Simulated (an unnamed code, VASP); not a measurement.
# Cross-check of AlP between VASP and the unnamed code

One calculation is typed for both programs; each brings its own data sets and cutoff. How far apart do they land? The cell is a member of a volume series, scaled by 0.985 from a relaxed one, so a pressure remains.

Main program and level: unnamed code; plane waves, with VASP 6.6.1 beside it; single point at HSE06.

**1. Set-up**

It takes space group F-43m (No. 216, cubic). Conventional cell: a = 5.445 Å, b = 5.445 Å, c = 5.445 Å, α = 90.00°, β = 90.00°, γ = 90.00°. Nearest to P lie 4 Al at 2.36 Å. Nearest to Al lie 4 P at 2.36 Å. Farther neighbours are not listed.

Structure file:

```
P Al
1.0
     0.00000    2.72258    2.72258
     2.72258    0.00000    2.72258
     2.72258    2.72258    0.00000
P Al
1 1
Direct
  0.25000 0.25000 0.25000
  0.00000 0.00000 0.00000
```

**2. VASP: single point, HSE06, volume scaled by 0.985**

A single point gives forces, pressure and levels at one fixed geometry, so differences don't come from the geometry; what else differs is listed under the comparison.

Lines of VASP's logs that name or quote its potential files are left out.

The run reads the wave functions of an earlier VASP run, which isn't shown here.

The input asks for a relaxation, which ended at its first step since no free force or stress exceeded the threshold; so it serves as a single point.

The input, INCAR:

```
SYSTEM = AlP
PREC = Accurate
ENCUT = 450
EDIFF = 1E-06
NELM = 100
ISMEAR = 0
SIGMA = 0.03
LREAL = .FALSE.
ALGO = Normal
LHFCALC = .TRUE.
AEXX = 0.25
GGA = PE
HFSCREEN = 0.2
LASPH = .TRUE.
NBANDS = 10
PRECFOCK = Fast
LORBIT = 11
LWAVE = .FALSE.
LCHARG = .FALSE.
KPAR = 8
IBRION = 2
NSW = 30
ISIF = 4
EDIFFG = -0.01
```

The input, POSCAR:

```
AlP
1.0
    0.0000000000      2.7225765183      2.7225765183
    2.7225765183      0.0000000000      2.7225765183
    2.7225765183      2.7225765183      0.0000000000
P Al
1 1
Direct
    0.2500000000      0.2500000000      0.2500000000
    0.0000000000      0.0000000000      0.0000000000
```

The input, KPOINTS:

```
Automatic mesh
0
Gamma
5 5 5
0 0 0
```

PAW data sets: P and Al (PBE family, release 64).

Launch:

```sh
$ mpirun -np 8 vasp_std
```

Numbers of over 12 decimals in the logs are rounded to 6 here.

Output:

```text
[banner, memory and clock lines left out]
running    8 mpi-ranks, on    1 nodes
 distrk:  each k-point on    1 cores,    8 groups
 distr:  one band on    1 cores,    1 groups

 POSCAR found type information on POSCAR P Al
 POSCAR found :  2 types and       2 ions
|                                                                             |
|           W    W    AA    RRRRR   N    N  II  N    N   GGGG   !!!           |
|           W    W   A  A   R    R  NN   N  II  NN   N  G    G  !!!           |
|           W    W  A    A  R    R  N N  N  II  N N  N  G       !!!           |
|           W WW W  AAAAAA  RRRRR   N  N N  II  N  N N  G  GGG   !            |
|           WW  WW  A    A  R   R   N   NN  II  N   NN  G    G                |
|           W    W  A    A  R    R  N    N  II  N    N   GGGG   !!!           |
|                                                                             |
|     For optimal performance we recommend to set                             |
|       NCORE = 2 up to number-of-cores-per-socket                            |
|     NCORE specifies how many cores store one orbital (NPAR=cpu/NCORE).      |
|     This setting can greatly improve the performance of VASP for DFT.       |
|     The default, NCORE=1 might be grossly inefficient on modern             |
|     multi-core architectures or massively parallel machines. Do your        |
|     Unfortunately you need to use the default for GW and RPA                |
|     calculations (for HF NCORE is supported but not extensively tested      |
|     yet).                                                                   |
|                                                                             |

 LDA part: xc-table for (Slater+PW92), standard interpolation
 found WAVECAR, reading the header
 POSCAR, INCAR and KPOINTS ok, starting setup
 FFT: planning ... GRIDC
 FFT: planning ... GRID_SOFT
 FFT: planning ... GRID
 reading WAVECAR
 the WAVECAR file was read successfully
 initial charge from wavefunction
 entering main loop
       N       E                     dE             d eps       ncg     rms          rms(c)
DAV:   1    -0.120078054593E+02   -0.12008E+02   -0.61278E-01   248   0.408E+00    0.892E+00
DAV:   2    -0.120114317797E+02   -0.36263E-02   -0.11151E-02   222   0.696E-01    0.573E+00
DAV:   3    -0.120105256179E+02    0.90616E-03   -0.76080E-04   236   0.156E-01    0.344E+00
DAV:   4    -0.120102467318E+02    0.27889E-03   -0.23445E-04   226   0.762E-02    0.205E+00
DAV:   5    -0.120101611854E+02    0.85546E-04   -0.44979E-05   236   0.368E-02    0.119E+00
DAV:   6    -0.120101338649E+02    0.27320E-04   -0.11493E-05   232   0.210E-02    0.689E-01
DAV:   7    -0.120101256132E+02    0.82517E-05   -0.44285E-06   204   0.130E-02    0.395E-01
DAV:   8    -0.120101235303E+02    0.20829E-05   -0.16599E-06   186   0.815E-03    0.226E-01
DAV:   9    -0.120101232828E+02    0.24749E-06   -0.54225E-07   112   0.494E-03
   1 F= -.12010123E+02 E0= -.12010123E+02  d E =-.120101E+02
 curvature:   0.00 expect dE= 0.000E+00 dE for cont linesearch  0.000E+00
 trial: gam= 0.00000 g(F)=  0.139E-46 g(S)=  0.165E-32 ort = 0.000E+00 (trialstep = 0.100E+01)
 search vector abs. value=  0.100E-09
 reached required accuracy - stopping structural energy minimisation
```

OUTCAR, selected parts (step 2):

```text
ion  position               nearest neighbor table
   1  0.250  0.250  0.250-   2 2.36   2 2.36   2 2.36   2 2.36
   2  0.000  0.000  0.000-   1 2.36   1 2.36   1 2.36   1 2.36

  LATTYP: Found a face centered cubic cell.
 ALAT       =     5.4451530366

 Subroutine GETGRP returns: Found 24 space group operations
 (whereof 24 operations were pure point group operations)

The static configuration has the point symmetry T_d .

 Found     10 irreducible k-points:

   k-points           NKPTS =     10   k-points in BZ     NKDIM =    125   number of bands    NBANDS=     10

   dimension x,y,z NGX =    28 NGY =   28 NGZ =   28
   dimension x,y,z NGXF=    56 NGYF=   56 NGZF=   56

   ENCUT  =  450.0 eV  33.07 Ry    5.75 a.u.   6.66  6.66  6.66*2*pi/ulx,y,z

   NELECT =       8.0000    total number of electrons

 k-points in reciprocal lattice and weights: Automatic mesh
   0.00000000  0.00000000  0.00000000       0.008
   0.20000000  0.00000000  0.00000000       0.064
   0.40000000  0.00000000  0.00000000       0.064
   0.20000000  0.20000000  0.00000000       0.048
   0.40000000  0.20000000  0.00000000       0.192
  -0.40000000  0.20000000  0.00000000       0.192
  -0.20000000  0.20000000  0.00000000       0.096
   0.40000000  0.40000000  0.00000000       0.048
  -0.40000000  0.40000000  0.00000000       0.096
  -0.40000000  0.40000000  0.20000000       0.192

  exchange ACFDT corr.  =         0.00000000  see jH, gK, PRB 81, 115126

 average (electrostatic) potential at core
       1 -78.9306       2 -71.0153

 E-fermi :   4.3618

 k-point     1 :       0.0000    0.0000    0.0000
  band No.  band energies     occupation
      1      -8.6561      2.00000
      2       4.1711      2.00000
      3       4.1711      2.00000
      4       4.1711      2.00000
      5       8.4984      0.00000
      6       9.6972      0.00000
      7       9.6972      0.00000
      8       9.6972      0.00000
      9      14.2251      0.00000
    ...

 k-point     2 :       0.2000    0.0000    0.0000
  band No.  band energies     occupation
      1      -8.1736      2.00000
      2       1.5639      2.00000
      3       3.8174      2.00000
      4       3.8174      2.00000
      5       8.6360      0.00000
      6      10.2710      0.00000
      7      10.2710      0.00000
      8      11.4589      0.00000
      9      13.4795      0.00000
    ...

 k-point     3 :       0.4000    0.0000    0.0000
  band No.  band energies     occupation
      1      -7.0525      2.00000
      2      -1.4421      2.00000
      3       3.3841      2.00000
      4       3.3841      2.00000
      5       7.9739      0.00000
      6      10.0536      0.00000
      7      10.0536      0.00000
      8      13.5116      0.00000
      9      15.5938      0.00000
    ...

  Total        0.3584336      0.3584336      0.3584336      0.0000000      0.0000000      0.0000000
  in kB       14.2281673     14.2281673     14.2281673      0.0000000      0.0000000      0.0000000
  external PRESSURE =      14.2281673 kB  Pullay stress =       0.0000000 kB

  energy-cutoff  :      450.00
  volume of cell :       40.36
      direct lattice vectors                 reciprocal lattice vectors
     0.000000000  2.722576518  2.722576518    -0.183649567  0.183649567  0.183649567
     2.722576518  0.000000000  2.722576518     0.183649567 -0.183649567  0.183649567
     2.722576518  2.722576518  0.000000000     0.183649567  0.183649567 -0.183649567

 POSITION                                       TOTAL-FORCE (eV/Angst)
 -----------------------------------------------------------------------------------
      1.36129      1.36129      1.36129         0.000000      0.000000      0.000000
      0.00000      0.00000      0.00000        -0.000000     -0.000000     -0.000000
 -----------------------------------------------------------------------------------
    total drift:                               -0.000000     -0.000000     -0.000000

  FREE ENERGIE OF THE ION-ELECTRON SYSTEM (eV)
  ---------------------------------------------------
  free  energy   TOTEN  =       -12.0101232828 eV

  energy  without entropy=      -12.0101232828  energy(sigma->0) =      -12.01012328

 reached required accuracy - stopping structural energy minimisation

 total charge
# of ion       s       p       d       tot
------------------------------------------
    1        1.004   1.625   0.000   2.628
    2        0.450   0.405   0.000   0.855
--------------------------------------------------
tot          1.453   2.030   0.000   3.483

[... 3 further parts left out ...]
```

**3. The unnamed code: single point, HSE06, volume scaled by 0.985**

The unnamed code runs on its default PAW (the set named soft_2) files.

The same cell, functional, mesh and smearing now go to the unnamed code, which takes its cutoff from its data sets.

The input, input.yaml:

```yaml
crystal:
  lattice:
    - [0.0, 2.72257652, 2.72257652]
    - [2.72257652, 0.0, 2.72257652]
    - [2.72257652, 2.72257652, 0.0]
  atoms:
    - { symbol: P, position: [0.25, 0.25, 0.25] }
    - { symbol: Al, position: [0.0, 0.0, 0.0] }
hamiltonian:
  xc: { exchange: pbe, correlation: pbe, exx: { coeff: 0.25, omega: 0.2 } }
  pseudopotentials: { kind: paw }
kpoints:
  mp_grid: { grid: [5, 5, 5] }
scf:
  occupations: { method: gaussian, width: 0.03 }
  n_extra_bands: 4
output:
  forces: true
  stress: true
  eigenvalues: true
```

Launch:

```sh
$ dft run input.yaml --threads 4 --pin off --max-ram 9216MiB --backend cpu --events-out ev --progress --plain --runs-dir out
```

Output:

```text
Warning: output.stress: scf.convergence.dr2_threshold = 1e-7 eV (the SCF's general default) is looser than the 2e-10 eV advised for a printed stress (1e-10 eV for each atom of the cell: 2). What an SCF threshold leaves in a stress goes as its square root, and in the free energy as the threshold itself, and one threshold admits the most on a small cell: [figures from the program's tests cut] Set scf.convergence.dr2_threshold to 2e-10 eV or tighter. The threshold is an SCF's pass mark: one that does not reach it within its budget of iterations ends unconverged, or closes short of it on a stop that the run arms, and scf.convergence.dr2_threshold's page says what that costs each kind of run
Warning: output.stress: scf.exx.energy_threshold = 1e-6 eV is looser than the 2e-8 eV advised for a stress under a hybrid functional (1e-8 eV for each atom of the cell: 2). Every SCF of the exchange loop can meet its threshold on dr2 while the loop round them stops early: no threshold on dr2 bounds what that leaves in the stress. Set scf.exx.energy_threshold to 2e-8 eV or tighter. The threshold is the loop's pass mark: a loop that does not reach it within its budget of cycles ends unconverged, and scf.exx.energy_threshold's page has the law
scf.n_extra_bands = 4 over 4 filled bands (N_el = 8.0): the run solves 8 bands
Engine: dft, aarch64-unknown-linux-gnu
Pseudopotentials: kind: paw
Pseudopotential: P, paw, valence charge 5, recommended cutoff 420 eV (normal), P.paw
Pseudopotential: Al, paw, valence charge 3, recommended cutoff 420 eV (normal), Al.paw
Functional definition: unnamed
  parameter a_1 = 0.25
  parameter omega_1 = 0.2/angstrom
  exchange = pbe_x + (-a_1)*pbe_x_sr(omega_1) + a_1*exact_x_sr(omega_1)
  correlation = pbe_c
Crystal: 2 atoms, lattice volume = 40.362 Å³
Basis set: ecut = 420 eV, 749 PW (Γ), exchange–correlation on 54×54×54 points (8 copies of the dense FFT grid, shifted against one another)
Bands: 8, of which v1, the nominal top of the filled ones, is band 4 counted from 1 (3 counted from 0)
Symmetry: 24 space group operations
Space group: F-43m (ITA 216), of the structure as read, at distance tolerance 3.4e-5 Å
k-points: 10 of 125 (time reversal used)
Non-local potential: P, projectors of the file, l = 0: 2, l = 1: 2, l = 2: 2
Non-local potential: Al, projectors of the file, l = 0: 2, l = 1: 2, l = 2: 1
PAW form: soft (Blöchl's): semilocal exchange-correlation on the pseudo side does not see the compensation charge
PAW frozen core: P, regenerated for the run's functional, and the local potential with it (the file was generated under x = pbe(κ = 0.804, μ = 0.219515), c = pbe(β = 0.066725))
PAW frozen core: Al, regenerated for the run's functional, and the local potential with it (the file was generated under x = pbe(κ = 0.804, μ = 0.219515), c = pbe(β = 0.066725))
PAW one-centre angular grid: P, 110 points (default); XC on 64 Gauss nodes
PAW one-centre angular grid: Al, 110 points (default); XC on 64 Gauss nodes
Initial density: superposition of atomic densities (neutral atoms: chi_scale 0, normalization atom), corrected by the library's trained network
Initial wavefunctions: pseudopotential atomic-orbital guess
Functional: x = pbe(κ = 0.804, μ = 0.219515), c = pbe(β = 0.066725), warm-up for x = pbe(κ = 0.804, μ = 0.219515) + 0.25 (exact − pbe) at short range (hse, ω = 0.2 Å⁻¹), c = pbe(β = 0.066725)
SCF iter   1: F=—  HF=-1294.396093 eV  |F-HF|=—  |Δ(HF+E_count)|=         —  Δρ=8.46e-4  dr2=4.16e-4  ethr=1.77e-3  ⟨swp⟩=8.3  Hψ=440  notcnv=0
preconditioner: auto → none  [insulator: Δε(μ)=1.793 eV  Ē_g=10.036 eV  σ=0.030 eV  W_gap=1.00  n_scr=8 (ndim 8)  ℏωp=16.5 eV  f_vac=0.000  D(μ)=0.00/eV (n_scr^D=0)]
iter 2 solved again at ethr=2.58e-7 eV; its pass at ethr=5.21e-6 eV (dr2=2.07e-5 eV) is discarded
SCF iter   2: F=-1294.396210 eV  HF=-1294.396171 eV  |F-HF|=3.86e-5  |Δ(HF+E_count)|=   7.78e-5  Δρ=2.90e-4  dr2=2.08e-5  ethr=2.58e-7  ⟨swp⟩=2.3  Hψ=344  notcnv=0
SCF 1 stopped early in 2 iterations: F = -1294.396210 eV  dr2 = 2.08e-5
  greatest PAW one-centre occupation: 0.779 electrons in one spin orbital (limit 2), on the P atom at site 0 (counted from 0), in its partial waves of l = 0
Initial density: handed on by an earlier stage of this run
Initial wavefunctions: those handed on with the density
Functional: x = pbe(κ = 0.804, μ = 0.219515) + 0.25 (exact − pbe) at short range (hse, ω = 0.2 Å⁻¹), c = pbe(β = 0.066725)
Exchange kernel: α = 0.2500, screened, ω = 0.2000 Å⁻¹, Wigner–Seitz truncation, v(0) = 1124.2994 eV·Å³, q-mesh 5×5×5, nearest image of the exchange supercell L = 19.25 Å, pair-density grid 15×15×15, without the augmentation charges, whose exchange is taken in its separable form by FFT convolution over the k-point mesh (sized by the pseudopotential files, 24×24×24 at the most), smooth part of the exact exchange by density-matrix convolution
Frozen-core exchange: fock
SCF iter   1: F=—  HF=-1295.422927 eV  |F-HF|=—  |Δ(HF+E_count)|=         —  Δρ=2.42e-3  dr2=2.11e-3  ethr=2.60e-6  ⟨swp⟩=7.8  Hψ=443  notcnv=0
preconditioner: auto → none  [insulator: Δε(μ)=2.511 eV  Ē_g=11.503 eV  σ=0.030 eV  W_gap=1.00  n_scr=8 (ndim 8)  ℏωp=16.5 eV  f_vac=0.000  D(μ)=0.00/eV (n_scr^D=0)]
SCF iter   2: F=—  HF=-1295.421973 eV  |F-HF|=—  |Δ(HF+E_count)|=   9.53e-4  Δρ=1.13e-3  dr2=5.34e-4  ethr=2.60e-6  ⟨swp⟩=3.3  Hψ=166  notcnv=0
SCF iter   3: F=—  HF=-1295.423727 eV  |F-HF|=—  |Δ(HF+E_count)|=   1.75e-3  Δρ=4.15e-4  dr2=6.25e-5  ethr=2.60e-6  ⟨swp⟩=3.8  Hψ=178  notcnv=0
SCF iter   4: F=—  HF=-1295.423708 eV  |F-HF|=—  |Δ(HF+E_count)|=   1.94e-5  Δρ=5.56e-5  dr2=4.46e-6  ethr=6.93e-7  ⟨swp⟩=2.1  Hψ=124  notcnv=0
SCF iter   5: F=-1295.423735 eV  HF=-1295.423735 eV  |F-HF|=6.19e-7  |Δ(HF+E_count)|=   2.78e-5  Δρ=5.14e-5  dr2=9.70e-7  ethr=1.09e-8  ⟨swp⟩=4.1  Hψ=257  notcnv=0
SCF 2 stopped early in 5 iterations: F = -1295.423735 eV  dr2 = 9.70e-7
  greatest PAW one-centre occupation: 0.775 electrons in one spin orbital (limit 2), on the P atom at site 0 (counted from 0), in its partial waves of l = 0
hybrid outer 1: dexx = +2.264e-3 eV, tail = 2.91e-6 eV
Exchange kernel: α = 0.2500, screened, ω = 0.2000 Å⁻¹, Wigner–Seitz truncation, v(0) = 1124.2994 eV·Å³, q-mesh 5×5×5, nearest image of the exchange supercell L = 19.25 Å, pair-density grid 15×15×15, without the augmentation charges, whose exchange is taken in its separable form by FFT convolution over the k-point mesh (sized by the pseudopotential files, 24×24×24 at the most), smooth part of the exact exchange by density-matrix convolution
Frozen-core exchange: fock
SCF iter   1: F=—  HF=-1295.423748 eV  |F-HF|=—  |Δ(HF+E_count)|=         —  Δρ=9.67e-6  dr2=2.44e-8  ethr=1.82e-7  ⟨swp⟩=4.8  Hψ=221  notcnv=0
preconditioner: auto → none  [insulator: Δε(μ)=2.542 eV  Ē_g=11.510 eV  σ=0.030 eV  W_gap=1.00  n_scr=8 (ndim 8)  ℏωp=16.5 eV  f_vac=0.000  D(μ)=0.00/eV (n_scr^D=0)]
SCF iter   2: F=-1295.423748 eV  HF=-1295.423748 eV  |F-HF|=3.94e-10  |Δ(HF+E_count)|=   1.35e-8  Δρ=3.46e-6  dr2=3.74e-9  ethr=2.87e-10  ⟨swp⟩=3.8  Hψ=175  notcnv=0
SCF 3 converged in 2 iterations: F = -1295.423748 eV  dr2 = 3.74e-9
  Residual-converged pass: ⟨swp⟩=3.1  Hψ=152  notcnv=0  max |occ|·‖R‖ = 2.2e-6 eV (tolerance 2.4e-6 eV)  dr2=3.89e-9  dr2_onsite=4.12e-10  max |Δocc| = 0.0e0
hybrid outer 2: dexx = +1.715e-8 eV, tail = 8.54e-9 eV, Δε = 1.06e-3 eV (about 9.29e-5 eV left of the loop's levels)
hybrid SCF converged: 2 outer / 7 inner (+2 warm-up), last move |dexx| = 1.72e-8 eV, tail = 8.54e-9 eV
Stability not checked: this state was not tested for a lower state beside it, because the functional holds exact exchange (a hybrid, or Hartree-Fock), whose exchange loop this test does not read (fock_operator; see scf.lower_state_search)
Free energy (F): -1295.423748 eV
Frozen-core exchange: fock
Harris-Foulkes:  -1295.423748 eV  (|F-HF|=3.94e-10)
Internal energy: -1295.423748 eV  (E = F + TS)
E sigma→0 (E₀):  -1295.423748 eV
Fermi energy:    5.914568 eV
--- Per-component energies (eV) ---
  E_band       = -2.133804
  E_kinetic    = 94.413475
  E_local      = -81.172890  (includes V_loc(G=0)·N_el)
  E_nonlocal   = 43.940530
  E_hartree    = 24.984730
  E_xc         = -83.010588
  E_vxc        = -73.659621  (∫ρ·V_xc dr)
  E_exx        = -12.025545  (= α·E_x^exact, valence–valence)
  E_paw        = -1044.503729  (= ΣΔE_a)
  E_vpaw       = -11.573834  (= ΣTr[D̂ρ^β])
  E_aug_tail   = 0.000001  (compensation charges beyond the density's cutoff)
  E_ewald      = -237.929127
  E_core_change = -0.120604  (= ΣΔE_core)
  E_smearing   = -0.000000  (= −TS)
  E_closure    = -0.000000  (closes the sum)
  Σ components = -1295.423748   (vs F -1295.423748, Δ=0.00e0)
--- Forces (eV/Å), atoms counted from 1 ---
  atom   1  P     -0.00000000     0.00000000     0.00000000
  atom   2  Al     0.00000000    -0.00000000     0.00000000
  max |Σ_I F_I| component: 5.55e-17 eV/Å
--- Stress (GPa, compression-positive) ---
        1.679905      -0.000000      -0.000000
       -0.000000       1.679905       0.000000
       -0.000000       0.000000       1.679905
  P = ⅓ Tr σ = 1.6799 GPa (16.799 kbar)
--- Band table (eV; the first three rows and the last of 10) ---
  k-point 0: bands = ["-8.1594", "4.6439", "4.6439", "4.6439", "8.9947", "10.1862", "10.1862", "10.1862"]
  k-point 1: bands = ["-7.6779", "2.0474", "4.2933", "4.2933", "9.1289", "10.7532", "10.7532", "11.9417"]
  k-point 2: bands = ["-6.5598", "-0.9516", "3.8630", "3.8630", "8.4664", "10.5235", "10.5235", "13.9787"]
  k-point 9: bands = ["-5.7494", "-0.6647", "1.2363", "2.2670", "9.4876", "10.7679", "11.4043", "14.5198"]
```

Wall time 4.3 s (4 threads of Arm Neoverse V1, shared host); peak memory 0.6 GiB; 15 s of CPU time.

In the SCF lines HF is the Harris–Foulkes energy and dr2 the Hartree energy of the density residual, in eV; the loop may stop once dr2 is under the threshold and the program's other checks hold. Hψ counts applications of the Hamiltonian.

The run ends at a pressure of 1.68 GPa.

**4. Differences**

Known differences besides the potentials themselves: exact exchange at q = 0 is treated differently, which shows on coarse meshes; VASP keeps PBE cores, the unnamed code makes them for the functional; the cutoff is 420 eV in the unnamed code and 450 eV in VASP; VASP takes a coarser grid for exact exchange (PRECFOCK = Fast). Total energies have different zeros and are not compared.

The two programs side by side:

```
              quantity  unnamed  VASP  difference
        pressure (GPa)    1.68   1.42       +0.26
gap on the k mesh (eV)   2.542  2.540      +0.001
```

A gap on the mesh is an upper bound, since the band edges may lie between its points.

**5. Outcome**

* difference in gap on the k mesh (single point, HSE06, volume scaled by 0.985): 0.0012 eV

What this shows: The difference in gap on the k mesh is 0.0012 eV (single point, HSE06, volume scaled by 0.985), within the 0.08 eV picked in this series as the mark of a large difference. How closely two codes agree says nothing of how well the functional describes the real material.

[Lines on the potential files, build, host, timing and source positions are cut from VASP's logs without a mark.]

[Logs are printed without paths, hosts, clocks, repeated set-up lines and the standing remarks that a program may print on its own settings, such as how far it seeks lower states.]

[Hosts, paths, dates, database ids (printed as entryN), source tags and the programs' standing remarks are cut or masked in the printed files.]
